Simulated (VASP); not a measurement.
# CrTe: input slips in a magnetic run and what they do, part 2 of 2

Some runs on the magnet CrTe get a fault in the input on purpose. Which of them show, and how? The starting structure is a measured crystal structure from the Crystallography Open Database. The reference starts from ferromagnetic moments.

VASP 6.6.1.

Results so far: reference 3.35 μB on Cr; a smearing far too wide 0.00 μB on Cr.

### 5. Run with a k mesh far too coarse

Level of this step: PBEsol, spin-polarised from a ferromagnetic start; plane waves and PAW (Te, Cr_pv) (VASP).

A slip made on purpose: a k mesh far too coarse. Against step 2 the input has a 2×2×2 mesh (also changed: NELM, NCORE and KPAR).

File INCAR:

```
SYSTEM = CrTe
PREC = Accurate
ENCUT = 400
EDIFF = 1E-07
NELM = 60
ISMEAR = 0
SIGMA = 0.05
LREAL = .FALSE.
ALGO = Normal
GGA = PS
NBANDS = 31
ISPIN = 2
MAGMOM = 0 0 3.6 3.6
LASPH = .TRUE.
LMAXMIX = 4
LORBIT = 11
LWAVE = .FALSE.
LCHARG = .FALSE.
NCORE = 8
```

File POSCAR:

```
CrTe
1.0
    3.9810000000      0.0000000000      0.0000000000
   -1.9905000000      3.4476471325      0.0000000000
    0.0000000000      0.0000000000      6.2110000000
Te Cr
2 2
Direct
    0.6666666667      0.3333333333      0.7500000000
    0.3333333333      0.6666666667      0.2500000000
    0.0000000000      0.0000000000      0.5000000000
    0.0000000000      0.0000000000      0.0000000000
```

File KPOINTS:

```
Automatic mesh
0
Gamma
2 2 2
0 0 0
```

Potentials, in the order of the species: Te and Cr_pv (PBE family, release 64).

Started as:

```console
mpirun -np 8 vasp_std
```

Output:

```text
[banner, memory and clock lines left out]
running    8 mpi-ranks, on    1 nodes
[...]
[... a notice as in an earlier step ...]

 [... a notice as in an earlier step ...]

 LDA part: xc-table for (Slater+PW92), standard interpolation
 POSCAR, INCAR and KPOINTS ok, starting setup
[...]
entering main loop
       N       E                     dE             d eps       ncg     rms          rms(c)
DAV:   1     0.273375919375E+03    0.27338E+03   -0.15424E+04   560   0.901E+02
DAV:   2    -0.135341724072E+02   -0.28691E+03   -0.27048E+03   517   0.286E+02
DAV:   3    -0.274907453496E+02   -0.13957E+02   -0.13722E+02   611   0.700E+01
DAV:   4    -0.277710311928E+02   -0.28029E+00   -0.27943E+00   619   0.913E+00
[...]
DAV:  31    -0.266917303265E+02   -0.14713E-05   -0.13218E-06   617   0.520E-03    0.487E-03
DAV:  32    -0.266917299088E+02    0.41765E-06   -0.95333E-08   427   0.214E-03    0.691E-03
DAV:  33    -0.266917299313E+02   -0.22455E-07   -0.12796E-08   276   0.775E-04
   1 F= -.26691730E+02 E0= -.26686904E+02  d E =-.965149E-02  mag=     7.0012
```

Run time: 17 s. Hardware: 8 MPI ranks of Intel Xeon Platinum 8488C (Sapphire Rapids), shared host; peak memory 0.9 GiB; 92 s of CPU time.

OUTCAR, selected parts (step 5):

```text
  Total        2.1911004      2.1911004     -3.7136869      0.0000000      0.0000000      0.0000000
  in kB       41.1809489     41.1809489    -69.7974165      0.0000000      0.0000000      0.0000000
  external PRESSURE =       4.1881604 kB  Pullay stress =       0.0000000 kB

 POSITION                                       TOTAL-FORCE (eV/Angst)
 -----------------------------------------------------------------------------------
      1.99050      1.14922      4.65825        -0.000000      0.000000      0.000000
     -0.00000      2.29843      1.55275         0.000000     -0.000000      0.000000
      0.00000      0.00000      3.10550         0.000000     -0.000000      0.000000
      0.00000      0.00000      0.00000         0.000000     -0.000000      0.000000
 -----------------------------------------------------------------------------------
    total drift:                               -0.000000      0.000000      0.000000

  FREE ENERGIE OF THE ION-ELECTRON SYSTEM (eV)
  ---------------------------------------------------
  free  energy   TOTEN  =       -26.6917299313 eV

  energy  without entropy=      -26.6820784448  energy(sigma->0) =      -26.68690419

 magnetization (x)
# of ion       s       p       d       tot
------------------------------------------
    1       -0.000  -0.155   0.023  -0.131
    2       -0.000  -0.155   0.023  -0.131
    3        0.040   0.033   3.260   3.333
    4        0.040   0.033   3.260   3.333
--------------------------------------------------
tot          0.081  -0.244   6.566   6.403

[... 1 part as in an earlier step ...]

[... 2 further parts left out ...]
[key lines of the parts left out:]
E-fermi :   8.6330
```

A k mesh far too coarse: the moments inside the Cr spheres have a mean size of 3.33 μB, and the cell carries 7.00 μB.

### 6. Run with spin polarisation switched off

A slip made on purpose: spin polarisation switched off. Against step 2 the input has no ISPIN and no MAGMOM (also changed: NELM, NBANDS and LMAXMIX).

File INCAR:

```
SYSTEM = CrTe
PREC = Accurate
ENCUT = 400
EDIFF = 1E-07
NELM = 60
ISMEAR = 0
SIGMA = 0.05
LREAL = .FALSE.
ALGO = Normal
GGA = PS
NBANDS = 24
LASPH = .TRUE.
LORBIT = 11
LWAVE = .FALSE.
LCHARG = .FALSE.
KPAR = 8
```

POSCAR is that of step 5.

File KPOINTS:

```
Automatic mesh
0
Gamma
10 10 6
0 0 0
```

Started as:

```console
mpirun -np 8 vasp_std
```

Output:

```text
[... set-up lines as in an earlier step ...]
 entering main loop
       N       E                     dE             d eps       ncg     rms          rms(c)
DAV:   1     0.263653693943E+03    0.26365E+03   -0.16530E+04  3128   0.118E+03
DAV:   2    -0.102361826353E+02   -0.27389E+03   -0.26772E+03  2784   0.351E+02
DAV:   3    -0.272885712928E+02   -0.17052E+02   -0.16606E+02  3648   0.846E+01
DAV:   4    -0.277444829297E+02   -0.45591E+00   -0.45233E+00  3168   0.132E+01
[...]
DAV:  14    -0.253132836011E+02    0.75899E-05   -0.70854E-06  3376   0.220E-02    0.600E-02
DAV:  15    -0.253132809524E+02    0.26487E-05   -0.34062E-06  3072   0.112E-02    0.135E-02
DAV:  16    -0.253132808809E+02    0.71469E-07   -0.17284E-07  1888   0.259E-03
   1 F= -.25313281E+02 E0= -.25303247E+02  d E =-.200672E-01
```

Wall time 19 s (8 MPI ranks); peak memory 1.8 GiB; 1.8 min of CPU time.

Parts of OUTCAR (step 6):

```text
  Total       -7.0076800     -7.0076800     -9.2568173      0.0000000     -0.0000000      0.0000000
  in kB     -131.7068392   -131.7068392   -173.9785712      0.0000000     -0.0000000      0.0000000
  external PRESSURE =    -145.7974165 kB  Pullay stress =       0.0000000 kB

 POSITION                                       TOTAL-FORCE (eV/Angst)
 -----------------------------------------------------------------------------------
      1.99050      1.14922      4.65825         0.000000     -0.000000      0.000000
     -0.00000      2.29843      1.55275        -0.000000      0.000000      0.000000
      0.00000      0.00000      3.10550         0.000000      0.000000      0.000000
      0.00000      0.00000      0.00000         0.000000      0.000000      0.000000
 -----------------------------------------------------------------------------------
    total drift:                               -0.000000      0.000000     -0.000000

  FREE ENERGIE OF THE ION-ELECTRON SYSTEM (eV)
  ---------------------------------------------------
  free  energy   TOTEN  =       -25.3132808809 eV

  energy  without entropy=      -25.2932137235  energy(sigma->0) =      -25.30324730

[... 1 part as in an earlier step ...]

[... 2 further parts left out ...]
[key lines of the parts left out:]
E-fermi :   8.2946
```

Without spin polarisation there are no moments by construction; the energy lies +495.7 meV an atom from the reference.

### 7. Run with a total moment fixed by a leftover tag

A slip made on purpose: a total moment fixed by a leftover tag. Against step 2 the input has NUPDOWN = 0 (also changed: NELM).

Edit INCAR of step 6 so:

```diff
@@ -10,4 +10,7 @@
 GGA = PS
-NBANDS = 24
+NBANDS = 31
+ISPIN = 2
+MAGMOM = 0 0 3.6 3.6
 LASPH = .TRUE.
+LMAXMIX = 4
 LORBIT = 11
@@ -16 +19,2 @@
 KPAR = 8
+NUPDOWN = 0
```

POSCAR is that of step 6.

KPOINTS is that of step 6.

Started as:

```console
mpirun -np 8 vasp_std
```

Output:

```text
[... set-up lines as in an earlier step ...]
 entering main loop
       N       E                     dE             d eps       ncg     rms          rms(c)
DAV:   1     0.279385903650E+03    0.27939E+03   -0.15758E+04  7696   0.907E+02
DAV:   2    -0.889517390611E+01   -0.28828E+03   -0.27619E+03  7336   0.291E+02
DAV:   3    -0.232128068496E+02   -0.14318E+02   -0.13961E+02  8411   0.706E+01
DAV:   4    -0.235139347182E+02   -0.30113E+00   -0.30052E+00  8277   0.966E+00
[...]
DAV:  19    -0.253132801704E+02   -0.31047E-06   -0.10560E-06  7013   0.317E-03    0.913E-04
DAV:  20    -0.253132803017E+02   -0.13123E-06   -0.31762E-07  5229   0.184E-03    0.706E-04
DAV:  21    -0.253132803414E+02   -0.39759E-07   -0.10673E-07  5152   0.110E-03
   1 F= -.25313280E+02 E0= -.25303247E+02  d E =-.200660E-01  mag=     0.0000
```

The job ended after 56 s (8 MPI ranks; peak memory 2.6 GiB; 5.7 min of CPU time).

OUTCAR, selected parts (step 7):

```text
  Total       -6.9979829     -6.9979829     -9.2475178      0.0000000     -0.0000000      0.0000000
  in kB     -131.5245857   -131.5245857   -173.8037908      0.0000000     -0.0000000      0.0000000
  external PRESSURE =    -145.6176541 kB  Pullay stress =       0.0000000 kB

 POSITION                                       TOTAL-FORCE (eV/Angst)
 -----------------------------------------------------------------------------------
      1.99050      1.14922      4.65825        -0.000000     -0.000000      0.000000
     -0.00000      2.29843      1.55275         0.000000      0.000000      0.000000
      0.00000      0.00000      3.10550        -0.000000      0.000000      0.000000
      0.00000      0.00000      0.00000         0.000000      0.000000      0.000000
 -----------------------------------------------------------------------------------
    total drift:                               -0.000000      0.000000     -0.000000

  FREE ENERGIE OF THE ION-ELECTRON SYSTEM (eV)
  ---------------------------------------------------
  free  energy   TOTEN  =       -25.3132803414 eV

  energy  without entropy=      -25.2932143741  energy(sigma->0) =      -25.30324736

 magnetization (x)
# of ion       s       p       d       tot
------------------------------------------
    1        0.000  -0.000   0.000  -0.000
    2        0.000  -0.000   0.000  -0.000
    3        0.000  -0.000   0.000   0.000
    4        0.000  -0.000   0.000   0.000
--------------------------------------------------
tot          0.000  -0.000   0.000   0.000

[... 2 parts as in an earlier step ...]

[... 1 further part left out ...]
[key lines of the parts left out:]
E-fermi :   8.2939
```

A total moment fixed by a leftover tag: the moments inside the Cr spheres have a mean size of 0.00 μB, and the cell carries 0.00 μB.

### 8. Comparison

```csv
run,ended,mean size of the moment on Cr (μB),cell (μB),gap on the mesh (eV),core minutes
reference,converged,3.35,7.1,none,4.8
too few electronic steps,not converged,-,-,-,2.24
a smearing far too wide,converged,0.0,0.0,none,8.8
a k mesh far too coarse,converged,3.33,7.0,-,2.21
spin polarisation switched off,converged,0.0,-,none,2.59
a total moment fixed by a leftover tag,converged,0.0,0.0,-,7.48
```

Core minutes are wall time times ranks of the run shown, on a shared host.

### 9. What came out

| Quantity | Value |
| --- | --- |
| mean size of the moment on Cr, reference | 3.35 μB |
| mean size of the moment on Cr, a smearing far too wide | 0.00 μB |
| mean size of the moment on Cr, a k mesh far too coarse | 3.33 μB |
| mean size of the moment on Cr, spin polarisation switched off | 0.00 μB |
| mean size of the moment on Cr, a total moment fixed by a leftover tag | 0.00 μB |
| run with too few electronic steps | not converged |

In words: The run with too few electronic steps didn't converge. Finished, but with signs in the output that stand out against the reference: a smearing far too wide, with the Cr moment changed from 3.35 to 0.00 μB (signs: a largest site moment of 0.00 μB against 3.35 μB, a stress of up to 5.9 GPa and a large entropy term in the energy); a k mesh far too coarse, with the Cr moment changed from 3.35 to 3.33 μB and the energy by +150 meV an atom (signs: a stress of up to 7.0 GPa); spin polarisation switched off, with the Cr moment changed from 3.35 to 0.00 μB and the energy by +496 meV an atom (signs: no moments, where the reference has up to 3.35 μB, a stress of up to 17.4 GPa and a large entropy term in the energy); a total moment fixed by a leftover tag, with the Cr moment changed from 3.35 to 0.00 μB and the energy by +496 meV an atom (signs: a largest site moment of 0.00 μB against 3.35 μB, a stress of up to 17.4 GPa and a large entropy term in the energy). Further runs on this material are not shown.

[Lines on the potential files, build, host, timing and source positions are cut from VASP's logs without a mark.]

[Logs are printed without paths, hosts, clocks, repeated set-up lines and the standing remarks that a program may print on its own settings, such as how far it seeks lower states.]

[Hosts, paths, dates, database ids (printed as entryN), source tags and the programs' standing remarks are cut or masked in the printed files.]
